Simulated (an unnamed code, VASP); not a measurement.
**Hf20Si56H22O51 (amorphous HfO2 on Si(100), 6.9 A): VASP beside the unnamed code**

Aim: how closely do two programs agree when they are given the same cell, functional and k mesh? The cell is taken from a series of runs on this material, whose earlier steps may have relaxed, scaled, displaced or heated it; both programs get it as it stands.

Program: the unnamed code. Level of theory: plane waves, with VASP 6.6.1 beside it; PBE. Results are calculated unless marked as measured.

### 1. The structure

The cell holds 149 atoms: 56 Si, 22 H, 20 Hf and 51 O. Cell: a = 10.900 Å, b = 10.900 Å, c = 30.078 Å, α = 90.0°, β = 90.0°, γ = 90.0°. It derives from Si (7 planes of diamond Si(100)). A slab of 7 planes of diamond Si(100) (starting lattice constant a = 5.45 A), 10.90 x 10.90 A in plane, H on the bonds of its bottom face. 77 atoms (20 Hf, 51 O, 6 H) packed at random on it at 8.5 g/cm^3 (a layer of 7.2 A) and pushed apart as soft spheres. Langevin MD at fixed cell with the MACE-MP-0b2 small potential (Batatia et al., arXiv:2401.00096), steps of 1 fs: 0.42 ps at 3200 K with the crystal held, 3200 to 800 K in 1.2 ps with the crystal held, 800 to 300 K in 0.6 ps with its inner planes held; soft walls kept the melt out of the crystal while it was held; a soft lid kept the melt together. Then the atoms relaxed with the bottom plane held, under. Vacuum lies along c.

### 2. The unnamed code: single point, PBE

The unnamed code runs on its default PAW (the set named soft_2) files.

A single point takes one fixed geometry, so differences don't come from the geometry; what else differs is listed under the comparison.

input.yaml reads:

```yaml
crystal:
  lattice:
    - [10.9, 0.0, 0.0]
    - [0.0, 10.9, 0.0]
    - [0.0, 0.0, 30.07812]
  atoms:
    - { symbol: Si, position: [0.9969, 0.99819, 0.21998] }
    - { symbol: Si, position: [0.12505, 0.12505, 0.08315] }
    - { symbol: Si, position: [5.0e-05, 0.25005, 0.12845] }
    - { symbol: Si, position: [0.12168, 0.37909, 0.1742] }
    - { symbol: Si, position: [0.25005, 5.0e-05, 0.12845] }
    - { symbol: Si, position: [0.37413, 0.12674, 0.17388] }
    - { symbol: Si, position: [0.24875, 0.25685, 0.21822] }
    - { symbol: Si, position: [0.37505, 0.37505, 0.08315] }
    - { symbol: Si, position: [0.11888, 0.13423, 0.26183] }
    - { symbol: Si, position: [0.99298, 0.24614, 0.31526] }
    - { symbol: Si, position: [0.14953, 0.34298, 0.35644] }
    - { symbol: Si, position: [0.24883, 0.01753, 0.30439] }
    - { symbol: Si, position: [0.36302, 0.14403, 0.349] }
    - { symbol: Si, position: [0.37219, 0.38343, 0.26453] }
    - { symbol: Si, position: [0.99702, 0.49956, 0.22195] }
    - { symbol: Si, position: [0.12505, 0.62505, 0.08315] }
    - { symbol: Si, position: [5.0e-05, 0.75005, 0.12845] }
    - { symbol: Si, position: [0.12342, 0.87489, 0.17452] }
    - { symbol: Si, position: [0.25005, 0.50005, 0.12845] }
    - { symbol: Si, position: [0.37291, 0.6267, 0.17446] }
    - { symbol: Si, position: [0.24449, 0.74847, 0.22117] }
    - { symbol: Si, position: [0.37505, 0.87505, 0.08315] }
    - { symbol: Si, position: [0.11921, 0.62335, 0.26899] }
    - { symbol: Si, position: [0.98775, 0.73975, 0.31899] }
    - { symbol: Si, position: [0.10698, 0.84978, 0.36982] }
    - { symbol: Si, position: [0.24756, 0.50155, 0.316] }
    - { symbol: Si, position: [0.34615, 0.6652, 0.36385] }
    - { symbol: Si, position: [0.37265, 0.87861, 0.26452] }
    - { symbol: Si, position: [0.49951, 0.99905, 0.2184] }
    - { symbol: Si, position: [0.62505, 0.12505, 0.08315] }
[... 113 atom lines left out ...]
    - { symbol: H, position: [0.70774, 0.67878, 0.57985] }
    - { symbol: H, position: [0.66116, 0.24791, 0.46651] }
    - { symbol: H, position: [0.08797, 0.39244, 0.39667] }
    - { symbol: H, position: [0.05089, 0.1952, 0.43492] }
    - { symbol: H, position: [0.79768, 0.2474, 0.52513] }
    - { symbol: H, position: [0.73139, 0.0724, 0.47516] }
kpoints:
  mp_grid: { grid: [1, 1, 1] }
hamiltonian:
  xc: pbe
scf:
  occupations: { method: fermi_dirac, width: 0.025 }
output:
  forces: true
```

Launch:

```console
$ dft run input.yaml --threads 8 --pin off --max-ram 15872MiB --backend cpu --events-out ev --progress --plain --runs-dir out
```

Numbers of over 12 decimals in the logs are rounded to 6 here.

What it wrote:

```text
Engine: dft, x86_64-unknown-linux-gnu
Pseudopotentials: kind: paw
Pseudopotential: Si, paw, valence charge 4, recommended cutoff 420 eV (normal), Si.paw
Pseudopotential: H, paw, valence charge 1, recommended cutoff 420 eV (normal), H.paw
Pseudopotential: Hf, paw, valence charge 26, recommended cutoff 420 eV (normal), Hf.paw
Pseudopotential: O, paw, valence charge 6, recommended cutoff 420 eV (normal), O.paw
Functional definition: PBE
  parameter kappa = 0.804
  parameter beta = 0.066725
  exchange = pbe_x(kappa = kappa, mu = beta*pi^2/3)
  correlation = pbe_c(beta = beta)
Crystal: 149 atoms, lattice volume = 3573.581 Å³
Basis set: ecut = 420 eV, 69941 PW (Γ), exchange–correlation on 150×150×432 points (8 copies of the dense FFT grid, shifted against one another)
Bands: 685, of which v1, the nominal top of the filled ones, is band 536 counted from 1 (535 counted from 0)
Symmetry: 1 space group operations
Space group: P1 (ITA 1), of the structure as read, at distance tolerance 1.5e-4 Å
k-points: 1
Non-local potential: Si, projectors of the file, l = 0: 2, l = 1: 2, l = 2: 2
Non-local potential: H, projectors of the file, l = 0: 2, l = 1: 1
Non-local potential: Hf, projectors of the file, l = 0: 3, l = 1: 2, l = 2: 2, l = 3: 3
Non-local potential: O, projectors of the file, l = 0: 2, l = 1: 2, l = 2: 1
PAW form: soft (Blöchl's): semilocal exchange-correlation on the pseudo side does not see the compensation charge
PAW one-centre angular grid: Si, 110 points (default); XC on 64 Gauss nodes
PAW one-centre angular grid: H, 110 points (default); XC on 64 Gauss nodes
PAW one-centre angular grid: Hf, 590 points (default); XC on 64 Gauss nodes
PAW one-centre angular grid: O, 110 points (default); XC on 64 Gauss nodes
Initial density: superposition of atomic densities (neutral atoms: chi_scale 0, normalization atom), corrected by the library's trained network
Initial wavefunctions: pseudopotential atomic-orbital guess
Functional: x = pbe(κ = 0.804, μ = 0.219515), c = pbe(β = 0.066725)
SCF iter   1: F=—  HF=-379413.574601 eV  |F-HF|=—  |Δ(HF+E_count)|=         —  Δρ=3.28e-3  dr2=1.68e0  ethr=1.77e-3  ⟨swp⟩=7.0  Hψ=3055  notcnv=0  defer=75
preconditioner: auto → Resta (q_TF=auto, 2.232 Å⁻¹)  ε∞=3.3  [insulator: Δε(μ)=1.045 eV  Ē_g=12.414 eV  σ=0.025 eV  W_gap=1.00  n_scr=664 (ndim 8)  ℏωp=18.8 eV  f_vac=0.392  D(μ)=0.00/eV (n_scr^D=0)  ε∞_Penn≈3.3  vacuum switching on, ρ_ref=1.1e-2 e/Å³]
SCF iter   2: F=—  HF=-379413.269474 eV  |F-HF|=—  |Δ(HF+E_count)|=   3.05e-1  Δρ=1.95e-3  dr2=4.01e-1  ethr=1.57e-4  ⟨swp⟩=4.0  Hψ=1318  notcnv=0  defer=138
SCF iter   3: F=—  HF=-379413.189883 eV  |F-HF|=—  |Δ(HF+E_count)|=   7.96e-2  Δρ=1.43e-3  dr2=2.53e-1  ethr=3.74e-5  ⟨swp⟩=4.0  Hψ=1733  notcnv=0  defer=76
automatic band count: iteration 3 solves 621 bands in place of 685: the levels show a gap, and the empty bands left out lie too high to hold charge; the band table lists the bands solved (type scf.n_extra_bands for more)
SCF iter   4: F=—  HF=-379413.171562 eV  |F-HF|=—  |Δ(HF+E_count)|=   1.83e-2  Δρ=5.34e-4  dr2=5.51e-2  ethr=2.36e-5  ⟨swp⟩=5.0  Hψ=1434  notcnv=0  defer=73
SCF iter   5: F=—  HF=-379413.167877 eV  |F-HF|=—  |Δ(HF+E_count)|=   3.69e-3  Δρ=4.74e-4  dr2=8.71e-2  ethr=5.14e-6  ⟨swp⟩=10.0  Hψ=959  notcnv=0  defer=73
SCF iter   6: F=—  HF=-379413.165057 eV  |F-HF|=—  |Δ(HF+E_count)|=   2.82e-3  Δρ=2.59e-4  dr2=6.05e-3  ethr=5.14e-6  ⟨swp⟩=4.0  Hψ=723  notcnv=0  defer=71
SCF iter   7: F=—  HF=-379413.164685 eV  |F-HF|=—  |Δ(HF+E_count)|=   3.71e-4  Δρ=1.02e-4  dr2=1.33e-3  ethr=5.64e-7  ⟨swp⟩=2.0  Hψ=935  notcnv=0  defer=71
SCF iter   8: F=—  HF=-379413.164710 eV  |F-HF|=—  |Δ(HF+E_count)|=   2.46e-5  Δρ=3.98e-5  dr2=9.36e-5  ethr=1.24e-7  ⟨swp⟩=2.0  Hψ=795  notcnv=0  defer=71
SCF iter   9: F=—  HF=-379413.163544 eV  |F-HF|=—  |Δ(HF+E_count)|=   1.17e-3  Δρ=1.34e-5  dr2=8.87e-6  ethr=8.73e-9  ⟨swp⟩=2.0  Hψ=1022  notcnv=0  defer=71
SCF iter  10: F=—  HF=-379413.163549 eV  |F-HF|=—  |Δ(HF+E_count)|=   5.19e-6  Δρ=7.31e-6  dr2=1.92e-6  ethr=8.28e-10  ⟨swp⟩=2.0  Hψ=985  notcnv=0  defer=71
SCF iter  11: F=—  HF=-379413.163550 eV  |F-HF|=—  |Δ(HF+E_count)|=   1.85e-7  Δρ=3.12e-6  dr2=1.48e-6  ethr=1.79e-10  ⟨swp⟩=3.0  Hψ=1071  notcnv=0  defer=71
SCF iter  12: F=—  HF=-379413.163550 eV  |F-HF|=—  |Δ(HF+E_count)|=   6.19e-8  Δρ=1.07e-6  dr2=1.72e-7  ethr=1.38e-10  ⟨swp⟩=2.0  Hψ=959  notcnv=0  defer=71
SCF iter  13: F=-379413.163550 eV  HF=-379413.163550 eV  |F-HF|=1.37e-8  |Δ(HF+E_count)|=   5.30e-9  Δρ=6.16e-7  dr2=2.38e-8  ethr=9.33e-12  ⟨swp⟩=4.0  Hψ=2065  notcnv=0
SCF 1 converged in 13 iterations: F = -379413.163550 eV  dr2 = 2.38e-8
  greatest PAW one-centre occupation: 0.999 electrons in one spin orbital (limit 2), on the Hf atom at site 80 (counted from 0), in its partial waves of l = 0
SCF converged after 13 iterations
Free energy (F): -379413.163550 eV
Harris-Foulkes:  -379413.163550 eV  (|F-HF|=1.37e-8)
Internal energy: -379413.148441 eV  (E = F + TS)
E sigma→0 (E₀):  -379413.155995 eV
Entropy (-TS):   -0.015109 eV (-0.101 meV/atom)
Fermi energy:    3.964801 eV
--- Per-component energies (eV) ---
  E_band       = -10984.543208
  E_kinetic    = 19954.145260
  E_local      = -1479696.537547  (includes V_loc(G=0)·N_el)
  E_nonlocal   = -20927.081796
  E_hartree    = 728084.628947
  E_xc         = -13041.597078
  E_vxc        = -12983.211801  (∫ρ·V_xc dr)
  E_paw        = -175348.355553  (= ΣΔE_a)
  E_vpaw       = 26498.737747  (= ΣTr[D̂ρ^β])
  E_aug_tail   = 0.099692  (compensation charges beyond the density's cutoff)
  E_ewald      = 561561.549635
  E_smearing   = -0.015109  (= −TS)
  E_closure    = -0.000000  (closes the sum)
  Σ components = -379413.163550   (vs F -379413.163550, Δ=0.00e0)
--- Forces (eV/Å), atoms counted from 1 ---
  atom   1  Si     0.14330519     0.02801473    -0.02341745
  atom   2  Si     0.02418610     0.01438715     0.08358323
  atom   3  Si    -0.02475723     0.01536973    -0.05294374
  atom   4  Si     0.09998843    -0.00757086    -0.16284854
  atom   5  Si    -0.08457058    -0.04015706    -0.00562018
  atom   6  Si    -0.01275319    -0.01746292     0.04246937
  atom   7  Si    -0.13525913     0.09220450     0.08660108
  atom   8  Si    -0.01662466    -0.03235536     0.10149690
  atom   9  Si    -0.30988227     0.20972361    -0.02244784
  atom  10  Si    -0.11111568    -0.41913819     0.12994539
  atom  11  Si     0.41451894    -0.35355250    -0.55634398
  atom  12  Si     0.16252220    -0.05598227    -0.19396517
  atom  13  Si     0.02121949     0.28656184    -1.05427986
  atom  14  Si     0.18786005     0.13217090     0.25025400
  atom  15  Si    -0.08842083     0.05341367    -0.01476934
  atom  16  Si     0.06319891    -0.01667114     0.05968985
  atom  17  Si    -0.10757636    -0.09309584     0.02251203
  atom  18  Si     0.02783697     0.04098137    -0.03157553
  atom  19  Si    -0.11197067     0.16703684    -0.11295276
  atom  20  Si    -0.04290113     0.06411597    -0.06038414
  atom  21  Si     0.18947733    -0.00569002     0.08118543
  atom  22  Si     0.08634218     0.03107448     0.07877664
  atom  23  Si     0.07140982     0.19712493     0.42761829
  atom  24  Si    -0.15226694    -0.20452544    -0.54531623
[...]
atom 142  O      0.31317857     0.38778169     0.44394481
  atom 143  O      0.05601741     0.04598812     0.41726828
  atom 144  H      0.12656450    -0.03048490    -0.15275515
  atom 145  H      0.04206480    -0.14650994    -0.17108792
  atom 146  H      0.09623492     0.00592820     0.44503381
  atom 147  H      0.01892652    -0.17522000    -0.02269310
  atom 148  H     -0.06870688    -0.02664670    -0.22582038
  atom 149  H     -0.27251418     0.07301246    -0.34855868
  max |Σ_I F_I| component: 9.27e-6 eV/Å
```

Elapsed: 23 s, on 8 threads of Intel Xeon 6975P-C (Granite Rapids), shared host; peak memory 5.7 GiB.

Reading the cycles: dr2 is the Hartree energy of the density residual (eV), the measure of convergence; HF is the Harris–Foulkes estimate of the energy, which meets the free energy F at convergence.

### 3. VASP: single point, PBE

The same cell, functional, mesh and smearing now go to VASP, with its own data sets.

Lines of VASP's logs that name or quote its potential files are left out.

INCAR reads:

```
SYSTEM = Hf20Si56H22O51
PREC = Accurate
ENCUT = 520
EDIFF = 1E-06
NELM = 120
ISMEAR = -1
SIGMA = 0.025
LREAL = Auto
ALGO = Normal
GGA = PE
NBANDS = 480
LASPH = .TRUE.
LORBIT = 11
LWAVE = .FALSE.
LCHARG = .FALSE.
ISIF = 2
GGA_COMPAT = .FALSE.
EFERMI = MIDGAP
```

POSCAR reads:

```
Hf20Si56H22O51
1.0
   10.9000000000      0.0000000000      0.0000000000
    0.0000000000     10.9000000000      0.0000000000
    0.0000000000      0.0000000000     30.0781200000
Si H Hf O
56 22 20 51
Direct
    0.9969000000      0.9981900000      0.2199800000
    0.1250500000      0.1250500000      0.0831500000
    0.0000500000      0.2500500000      0.1284500000
    0.1216800000      0.3790900000      0.1742000000
    0.2500500000      0.0000500000      0.1284500000
    0.3741300000      0.1267400000      0.1738800000
    0.2487500000      0.2568500000      0.2182200000
    0.3750500000      0.3750500000      0.0831500000
    0.1188800000      0.1342300000      0.2618300000
    0.9929800000      0.2461400000      0.3152600000
    0.1495300000      0.3429800000      0.3564400000
    0.2488300000      0.0175300000      0.3043900000
    0.3630200000      0.1440300000      0.3490000000
    0.3721900000      0.3834300000      0.2645300000
    0.9970200000      0.4995600000      0.2219500000
    0.1250500000      0.6250500000      0.0831500000
    0.0000500000      0.7500500000      0.1284500000
    0.1234200000      0.8748900000      0.1745200000
    0.2500500000      0.5000500000      0.1284500000
    0.3729100000      0.6267000000      0.1744600000
    0.2444900000      0.7484700000      0.2211700000
    0.3750500000      0.8750500000      0.0831500000
    0.1192100000      0.6233500000      0.2689900000
    0.9877500000      0.7397500000      0.3189900000
    0.1069800000      0.8497800000      0.3698200000
    0.2475600000      0.5015500000      0.3160000000
    0.3461500000      0.6652000000      0.3638500000
    0.3726500000      0.8786100000      0.2645200000
    0.4995100000      0.9990500000      0.2184000000
    0.6250500000      0.1250500000      0.0831500000
[... 113 atom lines left out ...]
    0.7402500000      0.7381400000      0.3679300000
    0.3191700000      0.9667900000      0.4484000000
    0.6110100000      0.9006100000      0.4021300000
    0.3600500000      0.0305300000      0.5343600000
    0.0720500000      0.1511900000      0.4620700000
    0.6427800000      0.1272300000      0.6175800000
```

KPOINTS reads:

```
Automatic mesh
0
Gamma
1 1 1
0 0 0
```

The projector-augmented-wave data sets are Si, H, Hf_pv and O (PBE family, release 64).

Launch:

```console
$ export OMP_NUM_THREADS=3
$ mpirun -np 1 vasp_gam
```

What it wrote:

```text
[banner, memory and clock lines left out]
running    1 mpi-ranks, on    1 nodes
[...]
Offloading initialized ...    1 GPUs detected
[...]
LDA part: xc-table for (Slater+PW92), standard interpolation
 POSCAR, INCAR and KPOINTS ok, starting setup
[...]
entering main loop
       N       E                     dE             d eps       ncg     rms          rms(c)
DAV:   1     0.663377352048E+04    0.66338E+04   -0.39301E+05  1040   0.142E+03
DAV:   2    -0.331857101702E+03   -0.69656E+04   -0.66397E+04  1184   0.343E+02
DAV:   3    -0.116668200847E+04   -0.83482E+03   -0.82884E+03  1168   0.113E+02
DAV:   4    -0.119711763186E+04   -0.30436E+02   -0.30299E+02  1160   0.232E+01
[...]
DAV:  35    -0.105354333638E+04   -0.12051E-05   -0.82148E-08   760   0.380E-04    0.264E-04
DAV:  36    -0.105354333808E+04   -0.16982E-05   -0.70623E-08   712   0.233E-04    0.257E-04
DAV:  37    -0.105354333845E+04   -0.36560E-06   -0.17962E-08   776   0.187E-04
   1 F= -.10535433E+04 E0= -.10535352E+04  d E =-.161875E-01
```

Hardware: 1 × NVIDIA H100 80GB HBM3 (shared with other runs) with 1 MPI rank × 3 threads of AMD EPYC 7R13 (Zen 3), shared host.

From OUTCAR (step 3):

```text
  FREE ENERGIE OF THE ION-ELECTRON SYSTEM (eV)
  ---------------------------------------------------
  free  energy   TOTEN  =     -1053.5433384476 eV

  energy  without entropy=    -1053.5271509493  energy(sigma->0) =    -1053.53524470
```

Harder data sets than Hf_pv exist (the GW ones), and pressures, volumes and forces can shift noticeably with them.

### 4. Differences

Known differences besides the potentials themselves: the data sets hold 1072 valence electrons in the unnamed code (on its default PAW (the set named soft_2) files) and 752 in VASP; the cutoff is 420 eV in the unnamed code and 520 eV in VASP (PREC = Accurate, projectors in real space). Total energies have different zeros and are not compared.

Both answers:

| quantity | unnamed code | VASP | difference |
| --- | --- | --- | --- |
| gap on the k mesh (eV) | 0.166 | 0.162 | +0.005 |

Forces on 10 of the 149 atoms, those with the largest forces and the largest differences (eV/Å; atoms numbered as in POSCAR):

| atom | unnamed code x, y, z | VASP x, y, z |
| --- | --- | --- |
| Si25 | 0.368, 0.222, -1.529 | 0.334, 0.164, -1.538 |
| Si27 | 0.212, -0.498, -1.936 | 0.224, -0.518, -2.013 |
| Hf84 | 0.271, -0.166, -1.480 | 0.339, -0.174, -1.363 |
| Hf87 | 0.038, 0.310, -1.388 | 0.018, 0.349, -1.434 |
| Hf88 | -0.215, 0.420, -1.818 | -0.227, 0.383, -1.851 |
| Hf96 | -0.154, 0.756, -1.559 | -0.160, 0.744, -1.548 |
| Hf98 | 0.262, 0.441, -1.927 | 0.286, 0.344, -1.807 |
| O115 | 0.171, -0.065, 0.464 | 0.070, 0.147, 0.499 |
| O123 | 0.073, 0.180, 0.257 | -0.042, 0.078, 0.452 |
| O146 | -0.079, 0.135, 0.564 | -0.127, 0.150, 0.792 |

The forces differ by 53 meV/Å r.m.s., which is 12.9 % of the r.m.s. force of 0.413 eV/Å (both taken over all components). A gap on the mesh is an upper bound, since the band edges may lie between its points; neither run holds spin-orbit coupling, which can move the band edges of a compound of Hf. Where the cell holds vacuum, a pressure given here is an average over it and none of the material.

### 5. What came out

* r.m.s. force difference (single point, PBE): 13 % of the r.m.s. force

In words: The r.m.s. force difference is 13 % of the r.m.s. force (single point, PBE), beyond the 3 % picked in this series as the mark of a large difference. The data sets hold unlike numbers of valence electrons (1072 in the unnamed code and 752 in VASP), so part of the differences may come from the potentials. What causes the difference of the single point, PBE pair stays open here. How closely two codes agree says nothing of how well the functional describes the real material.

[Lines on the potential files, build, host, timing and source positions are cut from VASP's logs without a mark.]

[Logs are printed without paths, hosts, clocks, repeated set-up lines and the standing remarks that a program may print on its own settings, such as how far it seeks lower states.]

[Hosts, paths, dates, database ids (printed as entryN), source tags and the programs' standing remarks are cut or masked in the printed files.]

[VASP runs that did not converge can be left out without a line of their own.]
